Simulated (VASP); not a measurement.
# Li2MnN2 (P-3m1) in VASP: single point with LDA

Aim: the single point of Li2MnN2 with LDA.

All numbers are computed with VASP 6.6.1; they aren't measurements. Logs are shortened: lines on timing, memory, paths and dates and some standing lists are left out, and cuts for length are marked.

## Step 1: The cell of the first run

Symmetry: P-3m1, No. 164, trigonal system. The conventional cell has a = 3.026 Å, b = 3.026 Å, c = 5.423 Å, α = 90.00°, β = 90.00°, γ = 120.00°. Within 2.6 Å of Li (site symmetry 3m) lie 4 N at 1.94 to 2.42 Å and 3 Li at 2.36 Å and 3 Mn at 2.59 Å. Within 2.7 Å of Mn (site symmetry -3m) lie 6 N at 2.05 Å and 6 Li at 2.59 Å. Within 2.6 Å of N (site symmetry 3m) lie 4 Li at 1.94 to 2.42 Å and 3 Mn at 2.05 Å.

## Step 2: Single point, LDA

Input file INCAR:

```
  PREC = Accurate
  ENCUT = 520
  EDIFF = 1E-6
  ISMEAR = 0
  SIGMA = 0.08
  LREAL = False
  LASPH = True
  NELM = 100
  ALGO = Normal
  ISIF = 2
  LWAVE = False
  LCHARG = False
  GGA = CA
  NBANDS = 22
```

Input file KPOINTS:

```
regular mesh
0
Gamma
  12 12 4
```

Input file POSCAR:

```
Li2MnN2
1.0
   -2.1399249300      0.0000000100     -2.1399249500
    2.1399249300     -2.1399249500      0.0000000100
   -3.1310946700     -3.1310946300      3.1310946300
Li Mn N
2 1 2
Direct
    0.6666666700      0.3333333300      0.3537370000
    0.3333333300      0.6666666700      0.6462630000
    0.0000000000      0.0000000000      0.0000000000
    0.6666666700      0.3333333300      0.8006810000
    0.3333333300      0.6666666700      0.1993190000
```

Potentials or basis: VASP PAW LDA potentials, release 64 (Li_sv, Mn_pv, N).

Command:

```bash
$ cat potpaw_LDA.64/Li_sv/POTCAR potpaw_LDA.64/Mn_pv/POTCAR potpaw_LDA.64/N/POTCAR > POTCAR
$ mpirun -np 1 vasp_std > vasp.out
```

OUTCAR:

```text
PREC = Accurate
   ENCUT = 520
   EDIFF = 1E-6
   ISMEAR = 0
   LREAL = False
   LASPH = True
   NELM = 100
   ISIF = 2
   GGA = CA

 ion  position               nearest neighbor table
   1  0.667  0.333  0.354-   5 1.94   5 1.94   5 1.94   2 2.36   2 2.36   2 2.36   3 2.59   3 2.59
                             3 2.59
   2  0.333  0.667  0.646-   4 1.94   4 1.94   4 1.94   1 2.36   1 2.36   1 2.36   3 2.59   3 2.59
                             3 2.59
   3  0.000  0.000  0.000-   4 2.05   5 2.05   4 2.05   5 2.05   4 2.05   5 2.05   1 2.59   2 2.59
                             1 2.59   2 2.59   2 2.59   1 2.59
   4  0.667  0.333  0.801-   2 1.94   2 1.94   2 1.94   3 2.05   3 2.05   3 2.05
   5  0.333  0.667  0.199-   1 1.94   1 1.94   1 1.94   3 2.05   3 2.05   3 2.05

  LATTYP: Found a hexagonal cell.
 ALAT       =     3.0263108726
 C/A-ratio  =     1.7920217829

  Lattice vectors:

 A1 = (  -2.1399249300,   0.0000000100,  -2.1399249500)
 A2 = (   2.1399249300,  -2.1399249500,   0.0000000100)
 A3 = (  -3.1310946700,  -3.1310946300,   3.1310946300)

Analysis of symmetry for initial positions (statically):
=====================================================================
 Subroutine PRICEL returns:
 Original cell was already a primitive cell.

 Routine SETGRP: Setting up the symmetry group for a
 hexagonal supercell.

 Subroutine GETGRP returns: Found 12 space group operations
 (whereof 12 operations were pure point group operations)
 out of a pool of 24 trial point group operations.

The static configuration has the point symmetry D_3d.

Analysis of symmetry for dynamics (positions and initial velocities):
=====================================================================
 Subroutine PRICEL returns:
 Original cell was already a primitive cell.

 Routine SETGRP: Setting up the symmetry group for a
 hexagonal supercell.

 Subroutine GETGRP returns: Found 12 space group operations
 (whereof 12 operations were pure point group operations)
 out of a pool of 24 trial point group operations.

The dynamic configuration has the point symmetry D_3d.

 Subroutine INISYM returns: Found 12 space group operations
 (whereof 12 operations are pure point group operations),
 and found     1 'primitive' translations

----------------------------------------------------------------------------------------

                                     Primitive cell

  volume of cell :      43.0145

  direct lattice vectors                    reciprocal lattice vectors
    -2.139924930  0.000000010 -2.139924950    -0.155768703 -0.155768703 -0.311537408
     2.139924930 -2.139924950  0.000000010     0.155768703 -0.311537408 -0.155768703
    -3.131094670 -3.131094630  3.131094630    -0.106459042 -0.106459041  0.106459041

  length of vectors
     3.026310873  3.026310873  5.423215006     0.381553841  0.381553841  0.184392468

  position of ions in fractional coordinates (direct lattice)
     0.666666670  0.333333330  0.353737000
     0.333333330  0.666666670  0.646263000
     0.000000000  0.000000000  0.000000000
     0.666666670  0.333333330  0.800681000
     0.333333330  0.666666670  0.199319000

  ion indices of the primitive-cell ions
   primitive index   ion index
                 1           1
                 2           2
                 3           3
                 4           4
                 5           5

----------------------------------------------------------------------------------------

 KPOINTS: regular mesh

Automatic generation of k-mesh.
 Grid dimensions read from file:
 generate k-points for:   12   12    4

 Generating k-lattice:

  Cartesian coordinates                     Fractional coordinates (reciprocal lattice)
    -0.012980725 -0.012980725 -0.025961451     0.083333333  0.000000000  0.000000000
     0.012980725 -0.025961451 -0.012980725     0.000000000  0.083333333  0.000000000
    -0.026614761 -0.026614760  0.026614760    -0.000000000  0.000000000  0.250000000

  Length of vectors
     0.031796153  0.031796153  0.046098117

  Shift w.r.t. Gamma in fractional coordinates (k-lattice)
     0.000000000  0.000000000  0.000000000

 Subroutine IBZKPT returns following result:
 ===========================================

 Found     69 irreducible k-points:

 Following reciprocal coordinates:
            Coordinates               Weight
  0.000000  0.000000  0.000000      1.000000
  0.083333  0.000000  0.000000      6.000000
  0.166667  0.000000  0.000000      6.000000
  0.250000  0.000000  0.000000      6.000000
  0.333333  0.000000  0.000000      6.000000
  0.416667  0.000000 -0.000000      6.000000
[... 16 lines left out ...]
  0.166667  0.000000  0.250000      6.000000
  0.000000  0.166667  0.250000      6.000000
 [... further k-points ...]
   k-points           NKPTS =     69   k-points in BZ     NKDIM =     69   number of bands    NBANDS=     22
   number of dos      NEDOS =    301   number of ions     NIONS =      5
   total plane-waves  NPLWV =  23040
   dimension x,y,z NGX =    24 NGY =   24 NGZ =   40
   dimension x,y,z NGXF=    48 NGYF=   48 NGZF=   80
   ions per type =               2   1   2
   NGX,Y,Z   is equivalent  to a cutoff of  13.18, 13.18, 12.26 a.u.
   NGXF,Y,Z  is equivalent  to a cutoff of  26.37, 26.37, 24.52 a.u.
 SYSTEM =  unknown system
   PREC   = accura    normal or accurate (medium, high low for compatibility)
   ISTART =      0    job   : 0-new  1-cont  2-samecut
   ICHARG =      2    charge: 1-file 2-atom 10-const
   ISPIN  =      1    spin polarized calculation?
   LNONCOLLINEAR =      F non collinear calculations
   LSORBIT =      F    spin-orbit coupling
   LASPH  =      T    aspherical Exc in radial PAW
   ENCUT  =  520.0 eV  38.22 Ry    6.18 a.u.   5.63  5.63 10.08*2*pi/ulx,y,z
   NELM   =    100;   NELMIN=  2; NELMDL= -5     # of ELM steps
   EDIFF  = 0.1E-05   stopping-criterion for ELM
   LREAL  =      F    real-space projection
[... 7 lines left out ...]
   TEBEG  =    0.0;   TEEND  =   0.0 temperature during run
   PSTRESS=    0.0 pullay stress
   NELECT =      29.0000    total number of electrons
   NUPDOWN=      -1.0000    fix difference up-down
   EMIN   =  10.00;   EMAX   =-10.00  energy-range for DOS
   EFERMI =   0.00;   METHOD = LEGACY
   ISMEAR =     0;   SIGMA  =   0.08  broadening in eV -4-tet -1-fermi 0-gaus
   EFERMI_NEDOS =   21; number of points for ismear=-14 and -15
   IALGO  =     38    algorithm
   IMIX   =      4    mixing-type and parameters
     AMIX     =   0.40;   BMIX     =  1.00
     AMIX_MAG =   1.60;   BMIX_MAG =  1.00
  volume/ion in A,a.u.               =       8.60        58.06
  Fermi-wavevector in a.u.,A,eV,Ry     =   1.435498  2.712698 28.036915  2.060655
  Thomas-Fermi vector in A             =   2.554790
   LORBIT       =      0    0 simple, 1 ext, 2 COOP (PROOUT), +10 PAW based schemes
   GGA     = CA    functional components
   LHFCALC =     F    Hartree Fock is set to
   AEXX    =    0.0000 exact exchange contribution
   IVDW    =     0    specifies the selected vdW correction
   LEPSILON=     F    determine dielectric tensor
   LRPA    =     F    only Hartree local field effects (RPA)
 non-spin polarized calculation
 Gauss-broadening in eV      SIGMA  =   0.08
  energy-cutoff  :      520.00
  volume of cell :       43.01
 maximum number of plane-waves:      1178
 NGX is ok and might be reduce to    24
   NGX = 11   NGY = 11   NGZ = 21

 number of electron      29.0000005 magnetization

 Free energy of the ion-electron system (eV)
  ---------------------------------------------------
  ext. energy  EPLUGINS =         0.00000000
  ---------------------------------------------------
  free energy    TOTEN  =       -34.38418061 eV

  energy without entropy =      -34.36937072  energy(sigma->0) =      -34.37677567

 E-fermi :   5.7541     XC(G=0): -11.6836

 val. band max:        5.7410770074   @ k =   0.3333   0.0000   0.0000
 cond. band min:       5.7599422447   @ k =   0.3333   0.0000   0.2500
 fundamental gap:      0.0188652373
 Fermi energy:         5.7540792255

 k-point     1 :       0.0000    0.0000    0.0000
  band No.  band energies     occupation
      1     -42.4183      2.00000
      2     -42.4183      2.00000
      3     -42.3218      2.00000
      4     -38.4039      2.00000
      5     -38.2512      2.00000
      6      -9.5907      2.00000
[... 14 lines left out ...]
     21      14.7729      0.00000
     22      17.9860      0.00000

 k-point     2 :       0.0833    0.0000    0.0000
  band No.  band energies     occupation
      1     -42.4243      2.00000
      2     -42.4197      2.00000
      3     -42.3208      2.00000
      4     -38.3999      2.00000
      5     -38.2520      2.00000
      6      -9.5034      2.00000
[... 14 lines left out ...]
     21      14.9596      0.00000
     22      17.7121      0.00000

 k-point     3 :       0.1667    0.0000    0.0000
  band No.  band energies     occupation
      1     -42.4407      2.00000
      2     -42.4236      2.00000
      3     -42.3179      2.00000
      4     -38.3888      2.00000
      5     -38.2548      2.00000
      6      -9.2537      2.00000
[... 14 lines left out ...]
     21      15.4207      0.00000
     22      17.0630      0.00000

 k-point     4 :       0.2500    0.0000    0.0000
  band No.  band energies     occupation
      1     -42.4630      2.00000
      2     -42.4289      2.00000
      3     -42.3141      2.00000
      4     -38.3722      2.00000
      5     -38.2597      2.00000
      6      -8.8792      2.00000
[... 14 lines left out ...]
     21      15.7590      0.00000
     22      16.8027      0.00000

 k-point     5 :       0.3333    0.0000    0.0000
  band No.  band energies     occupation
      1     -42.4853      2.00000
      2     -42.4342      2.00000
      3     -42.3102      2.00000
      4     -38.3533      2.00000
      5     -38.2669      2.00000
      6      -8.4479      2.00000
[... 417 lines left out ...]
 k-point    22 :       0.0000    0.0833    0.2500
  band No.  band energies     occupation
      1     -42.4243      2.00000
      2     -42.4197      2.00000
      3     -42.3209      2.00000
      4     -38.3986      2.00000
      5     -38.2533      2.00000
      6      -9.4869      2.00000
[... 14 lines left out ...]
     21      14.7051      0.00000
     22      17.6208      0.00000

 k-point    23 :       0.1667    0.0000    0.2500
  band No.  band energies     occupation
      1     -42.4407      2.00000
      2     -42.4236      2.00000
      3     -42.3180      2.00000
      4     -38.3878      2.00000
      5     -38.2557      2.00000
      6      -9.2372      2.00000
[... 14 lines left out ...]
     21      15.1377      0.00000
     22      17.1261      0.00000

 k-point    24 :       0.0000    0.1667    0.2500
  band No.  band energies     occupation
      1     -42.4407      2.00000
      2     -42.4236      2.00000
      3     -42.3180      2.00000
      4     -38.3876      2.00000
      5     -38.2558      2.00000
      6      -9.2368      2.00000
[... 14 lines left out ...]
     21      14.9539      0.00000
     22      17.5603      0.00000

 [... further k-points ...]
[... 5 lines left out ...]
  --------------------------------------------------------------------------------------
  -------------------------------------------------------------------------------------
  Total       -5.4294331     -5.4294331     -5.4294331      0.6120016     -0.6120016     -0.6120016
  in kB     -202.2323065   -202.2323072   -202.2323072     22.7954739    -22.7954735    -22.7954739
  external PRESSURE =    -202.2323070 kB  Pullay stress =       0.0000000 kB

 VOLUME and BASIS-vectors are now :
 -----------------------------------------------------------------------------
  energy-cutoff  :      520.00
  volume of cell :       43.01
      direct lattice vectors                 reciprocal lattice vectors
    -2.139924930  0.000000010 -2.139924950    -0.155768703 -0.155768703 -0.311537408
     2.139924930 -2.139924950  0.000000010     0.155768703 -0.311537408 -0.155768703
    -3.131094670 -3.131094630  3.131094630    -0.106459042 -0.106459041  0.106459041

 POSITION                                       TOTAL-FORCE (eV/Angst)
 -----------------------------------------------------------------------------------
     -1.82089     -1.82089     -0.31903         0.217023      0.217023     -0.217023
     -1.31020     -3.45013      1.31020        -0.217023     -0.217023      0.217023
      0.00000      0.00000      0.00000         0.000000      0.000000     -0.000000
     -3.22032     -3.22032      1.08039        -0.355633     -0.355633      0.355633
      0.08922     -2.05070     -0.08922         0.355633      0.355633     -0.355633
 -----------------------------------------------------------------------------------
    total drift:                               -0.000000     -0.000000      0.000000

  FREE ENERGIE OF THE ION-ELECTRON SYSTEM (eV)
  ---------------------------------------------------
  free  energy   TOTEN  =       -34.3841806139 eV

  energy  without entropy=      -34.3693707220  energy(sigma->0) =      -34.37677567
```

Wall time 71 s (1 thread of AMD EPYC 7R13 (Zen 3), shared host); peak memory 0.15 GiB.

Results:

```
Free energy   : -34.3842 eV
Largest force : 0.616 eV/Å
```

Forces on the atoms (eV/Å):
```
Li   0.217  0.217 -0.217
Li  -0.217 -0.217  0.217
Mn   0.000  0.000  0.000
N   -0.356 -0.356  0.356
N    0.356  0.356 -0.356
```

Caveat: the cutoff is under 1.25 times the usual one of these potentials, so pressure, stress and relaxed cells hold a basis-set (Pulay) error; the run has no spin polarisation.
